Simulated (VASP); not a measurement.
# LiPb (P4/mmm) in VASP: notebook

Runs on LiPb. Level: r2SCAN. Tasks: single point.

Everything below comes from runs of VASP 6.6.1. Logs are shortened: lines on timing, memory, paths and dates and some standing lists are left out, and cuts for length are marked.

### Step 1. The cell of the first run

Symmetry: P4/mmm, No. 123, tetragonal system. The conventional cell has a = 3.522 Å, b = 3.522 Å, c = 3.610 Å, α = 90.00°, β = 90.00°, γ = 90.00°. Within 4.0 Å of Li (site symmetry 4/mmm) lie 8 Pb at 3.08 Å and 6 Li at 3.52 to 3.61 Å. Pb (site symmetry 4/mmm) has 8 Li at 3.08 Å and 6 Pb at 3.52 to 3.61 Å within 4.0 Å.

### Step 2. Single point, r2SCAN (strain +0.000 along x and y, +0.025 along z)

Input file POSCAR:

```
LiPb
1.0
    3.5220000000      0.0000000000      0.0000000000
    0.0000000000      3.5220000000      0.0000000000
    0.0000000000      0.0000000000      3.6100500000
Li Pb
1 1
Direct
    0.5000000000      0.5000000000      0.5000000000
    0.0000000000      0.0000000000      0.0000000000
```

Input file INCAR.step1:

```
SYSTEM = LiPb
ALGO = Normal
EDIFF = 1E-4
ENCUT = 520
GGA = PE
ISMEAR = 0
LASPH = .True.
LCHARG = .False.
LREAL = .False.
LWAVE = .True.
NBANDS = 16
NELM = 100
PREC = Accurate
SIGMA = 0.15
```

Input file INCAR.step2:

```
SYSTEM = LiPb
ALGO = Normal
EDIFF = 1E-6
ENCUT = 520
ISIF = 2
ISMEAR = 0
ISTART = 1
LASPH = .True.
LCHARG = .False.
LMIXTAU = .True.
LREAL = .False.
LWAVE = .False.
METAGGA = R2SCAN
NBANDS = 16
NELM = 100
PREC = Accurate
SIGMA = 0.15
```

Input file KPOINTS:

```
k-points
0
Gamma
  14 14 14
  0 0 0
```

Potentials or basis: VASP PAW PBE potentials, release 64 (Li_sv, Pb_d).

Started as:

```sh
cat potpaw_PBE.64/Li_sv/POTCAR potpaw_PBE.64/Pb_d/POTCAR > POTCAR
cp INCAR.step1 INCAR
mpirun -np 1 vasp_std > vasp.out
cp INCAR.step2 INCAR
mpirun -np 1 vasp_std > vasp.out
```

OUTCAR:

```text
SYSTEM = LiPb
   EDIFF = 1E-6
   ENCUT = 520
   ISIF = 2
   ISMEAR = 0
   ISTART = 1
   LASPH = .True.
   LREAL = .False.
   METAGGA = R2SCAN
   NELM = 100
   PREC = Accurate

 ion  position               nearest neighbor table
   1  0.500  0.500  0.500-   2 3.08   2 3.08   2 3.08   2 3.08   2 3.08   2 3.08   2 3.08   2 3.08

   2  0.000  0.000  0.000-   1 3.08   1 3.08   1 3.08   1 3.08   1 3.08   1 3.08   1 3.08   1 3.08

  LATTYP: Found a simple tetragonal cell.
 ALAT       =     3.5220000000
 C/A-ratio  =     1.0250000000

  Lattice vectors:

 A1 = (   3.5220000000,   0.0000000000,   0.0000000000)
 A2 = (   0.0000000000,   3.5220000000,   0.0000000000)
 A3 = (   0.0000000000,   0.0000000000,   3.6100500000)

Analysis of symmetry for initial positions (statically):
=====================================================================
 Subroutine PRICEL returns:
 Original cell was already a primitive cell.

 Routine SETGRP: Setting up the symmetry group for a
 simple tetragonal supercell.

 Subroutine GETGRP returns: Found 16 space group operations
 (whereof 16 operations were pure point group operations)
 out of a pool of 16 trial point group operations.

The static configuration has the point symmetry D_4h.

Analysis of symmetry for dynamics (positions and initial velocities):
=====================================================================
 Subroutine PRICEL returns:
 Original cell was already a primitive cell.

 Routine SETGRP: Setting up the symmetry group for a
 simple tetragonal supercell.

 Subroutine GETGRP returns: Found 16 space group operations
 (whereof 16 operations were pure point group operations)
 out of a pool of 16 trial point group operations.

The dynamic configuration has the point symmetry D_4h.

 Subroutine INISYM returns: Found 16 space group operations
 (whereof 16 operations are pure point group operations),
 and found     1 'primitive' translations

----------------------------------------------------------------------------------------

                                     Primitive cell

  volume of cell :      44.7808

  direct lattice vectors                    reciprocal lattice vectors
     3.522000000  0.000000000  0.000000000     0.283929585  0.000000000  0.000000000
     0.000000000  3.522000000  0.000000000     0.000000000  0.283929585  0.000000000
     0.000000000  0.000000000  3.610050000     0.000000000  0.000000000  0.277004474

  length of vectors
     3.522000000  3.522000000  3.610050000     0.283929585  0.283929585  0.277004474

  position of ions in fractional coordinates (direct lattice)
     0.500000000  0.500000000  0.500000000
     0.000000000  0.000000000  0.000000000

  ion indices of the primitive-cell ions
   primitive index   ion index
                 1           1
                 2           2

----------------------------------------------------------------------------------------

 KPOINTS: k-points

Automatic generation of k-mesh.
 Grid dimensions read from file:
 generate k-points for:   14   14   14

 Generating k-lattice:

  Cartesian coordinates                     Fractional coordinates (reciprocal lattice)
     0.020280685  0.000000000  0.000000000     0.071428571  0.000000000  0.000000000
     0.000000000  0.020280685  0.000000000     0.000000000  0.071428571  0.000000000
     0.000000000  0.000000000  0.019786034     0.000000000  0.000000000  0.071428571

  Length of vectors
     0.020280685  0.020280685  0.019786034

  Shift w.r.t. Gamma in fractional coordinates (k-lattice)
     0.000000000  0.000000000  0.000000000

 Subroutine IBZKPT returns following result:
 ===========================================

 Found    288 irreducible k-points:

 Following reciprocal coordinates:
            Coordinates               Weight
  0.000000  0.000000  0.000000      1.000000
  0.071429  0.000000  0.000000      4.000000
  0.142857  0.000000  0.000000      4.000000
  0.214286  0.000000  0.000000      4.000000
  0.285714  0.000000  0.000000      4.000000
  0.357143  0.000000  0.000000      4.000000
[... 16 lines left out ...]
  0.285714  0.214286  0.000000      8.000000
  0.357143  0.214286  0.000000      8.000000
 [... further k-points ...]
   k-points           NKPTS =    288   k-points in BZ     NKDIM =    288   number of bands    NBANDS=     16
   number of dos      NEDOS =    301   number of ions     NIONS =      2
   total plane-waves  NPLWV =  21952
   dimension x,y,z NGX =    28 NGY =   28 NGZ =   28
   dimension x,y,z NGXF=    56 NGYF=   56 NGZF=   56
   ions per type =               1   1
   NGX,Y,Z   is equivalent  to a cutoff of  13.22, 13.22, 12.89 a.u.
   NGXF,Y,Z  is equivalent  to a cutoff of  26.43, 26.43, 25.79 a.u.
 SYSTEM =  LiPb
   PREC   = accura    normal or accurate (medium, high low for compatibility)
   ISTART =      1    job   : 0-new  1-cont  2-samecut
   ICHARG =      0    charge: 1-file 2-atom 10-const
   ISPIN  =      1    spin polarized calculation?
   LNONCOLLINEAR =      F non collinear calculations
   LSORBIT =      F    spin-orbit coupling
   LASPH  =      T    aspherical Exc in radial PAW
   ENCUT  =  520.0 eV  38.22 Ry    6.18 a.u.   6.55  6.55  6.71*2*pi/ulx,y,z
   NELM   =    100;   NELMIN=  2; NELMDL=  0     # of ELM steps
   EDIFF  = 0.1E-05   stopping-criterion for ELM
   LREAL  =      F    real-space projection
   EDIFFG = 0.1E-04   stopping-criterion for IOM
   NSW    =      0    number of steps for IOM
   IBRION =     -1    ionic relax: 0-MD 1-quasi-New 2-CG
   NFREE  =      0    steps in history (QN), initial steepest desc. (CG)
   ISIF   =      2    stress and relaxation
   ISYM   =      2    0-nonsym 1-usesym 2-fastsym
   POTIM  = 0.5000    time-step for ionic-motion
   TEBEG  =    0.0;   TEEND  =   0.0 temperature during run
   PSTRESS=    0.0 pullay stress
   NELECT =      17.0000    total number of electrons
   NUPDOWN=      -1.0000    fix difference up-down
   EMIN   =  10.00;   EMAX   =-10.00  energy-range for DOS
   EFERMI =   0.00;   METHOD = LEGACY
   ISMEAR =     0;   SIGMA  =   0.15  broadening in eV -4-tet -1-fermi 0-gaus
   EFERMI_NEDOS =   21; number of points for ismear=-14 and -15
   IALGO  =     38    algorithm
   IMIX   =      4    mixing-type and parameters
     AMIX     =   0.40;   BMIX     =  1.00
     AMIX_MAG =   1.60;   BMIX_MAG =  1.00
  volume/ion in A,a.u.               =      22.39       151.10
  Fermi-wavevector in a.u.,A,eV,Ry     =   1.185388  2.240058 19.118152  1.405145
  Thomas-Fermi vector in A             =   2.321583
   LORBIT       =      0    0 simple, 1 ext, 2 COOP (PROOUT), +10 PAW based schemes
   METAGGA = R2SCAN    functional components
   LHFCALC =     F    Hartree Fock is set to
   AEXX    =    0.0000 exact exchange contribution
   IVDW    =     0    specifies the selected vdW correction
   LEPSILON=     F    determine dielectric tensor
   LRPA    =     F    only Hartree local field effects (RPA)
 non-spin polarized calculation
 Gauss-broadening in eV      SIGMA  =   0.15
  energy-cutoff  :      520.00
  volume of cell :       44.78
 maximum number of plane-waves:      1227
 NGX is ok and might be reduce to    28
   NGX = 13   NGY = 13   NGZ = 13

 number of electron      17.0000006 magnetization

 Free energy of the ion-electron system (eV)
  ---------------------------------------------------
  ext. energy  EPLUGINS =         0.00000000
  ---------------------------------------------------
  free energy    TOTEN  =       -59.33372436 eV

  energy without entropy =      -59.32659377  energy(sigma->0) =      -59.33015906

 E-fermi :   5.4099     XC(G=0): -10.1375

 val. band max:        5.4073994884   @ k =   0.2143   0.1429   0.2143
 cond. band min:       5.4239021112   @ k =   0.4286   0.3571   0.4286
 fundamental gap:      0.0165026228
 Fermi energy:         5.4099250431

 k-point     1 :       0.0000    0.0000    0.0000
  band No.  band energies     occupation
      1     -43.1127      2.00000
      2     -12.0784      2.00000
      3     -12.0520      2.00000
      4     -11.8085      2.00000
      5     -11.8085      2.00000
      6     -11.7984      2.00000
[... 8 lines left out ...]
     15      19.3102      0.00000
     16      19.3102      0.00000

 k-point     2 :       0.0714    0.0000    0.0000
  band No.  band energies     occupation
      1     -43.1126      2.00000
      2     -12.0701      2.00000
      3     -12.0470      2.00000
      4     -11.8131      2.00000
      5     -11.8081      2.00000
      6     -11.8028      2.00000
[... 8 lines left out ...]
     15      19.0404      0.00000
     16      19.0452      0.00000

 k-point     3 :       0.1429    0.0000    0.0000
  band No.  band energies     occupation
      1     -43.1125      2.00000
      2     -12.0594      2.00000
      3     -12.0208      2.00000
      4     -11.8259      2.00000
      5     -11.8151      2.00000
      6     -11.8070      2.00000
[... 8 lines left out ...]
     15      18.2047      0.00000
     16      18.4370      0.00000

 k-point     4 :       0.2143    0.0000    0.0000
  band No.  band energies     occupation
      1     -43.1122      2.00000
      2     -12.0538      2.00000
      3     -11.9734      2.00000
      4     -11.8443      2.00000
      5     -11.8329      2.00000
      6     -11.8054      2.00000
[... 8 lines left out ...]
     15      17.0644      0.00000
     16      17.8921      0.00000
[... 324 lines left out ...]
 k-point    22 :       0.2143    0.2143    0.0000
  band No.  band energies     occupation
      1     -43.1117      2.00000
      2     -11.9952      2.00000
      3     -11.9255      2.00000
      4     -11.8718      2.00000
      5     -11.8418      2.00000
      6     -11.8391      2.00000
[... 8 lines left out ...]
     15      16.9062      0.00000
     16      17.2368      0.00000

 k-point    23 :       0.2857    0.2143    0.0000
  band No.  band energies     occupation
      1     -43.1114      2.00000
      2     -11.9846      2.00000
      3     -11.8939      2.00000
      4     -11.8754      2.00000
      5     -11.8604      2.00000
      6     -11.8382      2.00000
[... 8 lines left out ...]
     15      17.2050      0.00000
     16      18.9302      0.00000

 k-point    24 :       0.3571    0.2143    0.0000
  band No.  band energies     occupation
      1     -43.1112      2.00000
      2     -11.9788      2.00000
      3     -11.9137      2.00000
      4     -11.8782      2.00000
      5     -11.8363      2.00000
      6     -11.8268      2.00000
[... 8 lines left out ...]
     15      17.6915      0.00000
     16      19.2306      0.00000

 [... further k-points ...]

------------------------ aborting loop because EDIFF is reached ----------------------------------------

  FORCE on cell =-STRESS in cart. coord.  units (eV):
  Direction    XX          YY          ZZ          XY          YZ          ZX
  --------------------------------------------------------------------------------------
  -------------------------------------------------------------------------------------
  Total       -0.0581062     -0.0581062     -0.3109546      0.0000000      0.0000000      0.0000000
  in kB       -2.0789357     -2.0789357    -11.1253987      0.0000000      0.0000000      0.0000000
  external PRESSURE =      -5.0944234 kB  Pullay stress =       0.0000000 kB

 VOLUME and BASIS-vectors are now :
 -----------------------------------------------------------------------------
  energy-cutoff  :      520.00
  volume of cell :       44.78
      direct lattice vectors                 reciprocal lattice vectors
     3.522000000  0.000000000  0.000000000     0.283929585  0.000000000  0.000000000
     0.000000000  3.522000000  0.000000000     0.000000000  0.283929585  0.000000000
     0.000000000  0.000000000  3.610050000     0.000000000  0.000000000  0.277004474

 POSITION                                       TOTAL-FORCE (eV/Angst)
 -----------------------------------------------------------------------------------
      1.76100      1.76100      1.80503         0.000000      0.000000      0.000000
      0.00000      0.00000      0.00000         0.000000      0.000000      0.000000
 -----------------------------------------------------------------------------------
    total drift:                                0.000000      0.000000      0.000000

  FREE ENERGIE OF THE ION-ELECTRON SYSTEM (eV)
  ---------------------------------------------------
  free  energy   TOTEN  =       -59.3337243589 eV

  energy  without entropy=      -59.3265937670  energy(sigma->0) =      -59.33015906
```

It took 14 min on 1 thread of Oxide Virtual Turin-like, shared host; peak memory 0.28 GiB.

What came out:

```yaml
Free_energy: -59.3337 eV
Band_gap_on_the_k_mesh: zero (an odd number of electrons rules out a gap without spin polarisation)
```

Levels at points of the mesh, in eV from the Fermi level:
| k point | band 6 | band 7 | band 8 | band 9 | band 10 | band 11 | band 12 | band 13 |
| --- | --- | --- | --- | --- | --- | --- | --- | --- |
| (0.00, 0.00, 0.00) | -17.21 | -11.01 | 2.05 | 2.62 | 2.62 | 6.05 | 6.79 | 6.92 |
| (0.50, 0.00, 0.00) | -17.21 | -9.33 | -4.15 | 4.44 | 5.02 | 6.47 | 7.71 | 8.24 |
| (0.50, 0.50, 0.00) | -17.07 | -7.45 | -2.87 | -2.87 | 2.77 | 6.45 | 9.09 | 9.38 |
| (0.00, 0.00, 0.50) | -17.20 | -9.53 | -4.18 | 4.84 | 4.84 | 6.77 | 8.11 | 8.11 |
| (0.50, 0.00, 0.50) | -17.09 | -7.66 | -3.02 | -2.89 | 2.62 | 6.85 | 9.48 | 9.82 |
| (0.50, 0.50, 0.50) | -17.07 | -5.90 | -0.80 | -0.80 | -0.59 | 2.82 | 2.82 | 2.89 |

Caveat: the cell differs from its parent crystal (strain +0.000 along x and y, +0.025 along z); the cutoff is under 1.25 times the usual one of these potentials, so pressure, stress and relaxed cells hold a basis-set (Pulay) error; the PAW data sets were made with another functional, which shifts forces and pressure a little; spin-orbit coupling is left out, which moves the levels of the heavy elements.

(Part 1 of 2 ends here.)

The gap in the log of VASP goes by the Fermi energy; the results here count the filled bands.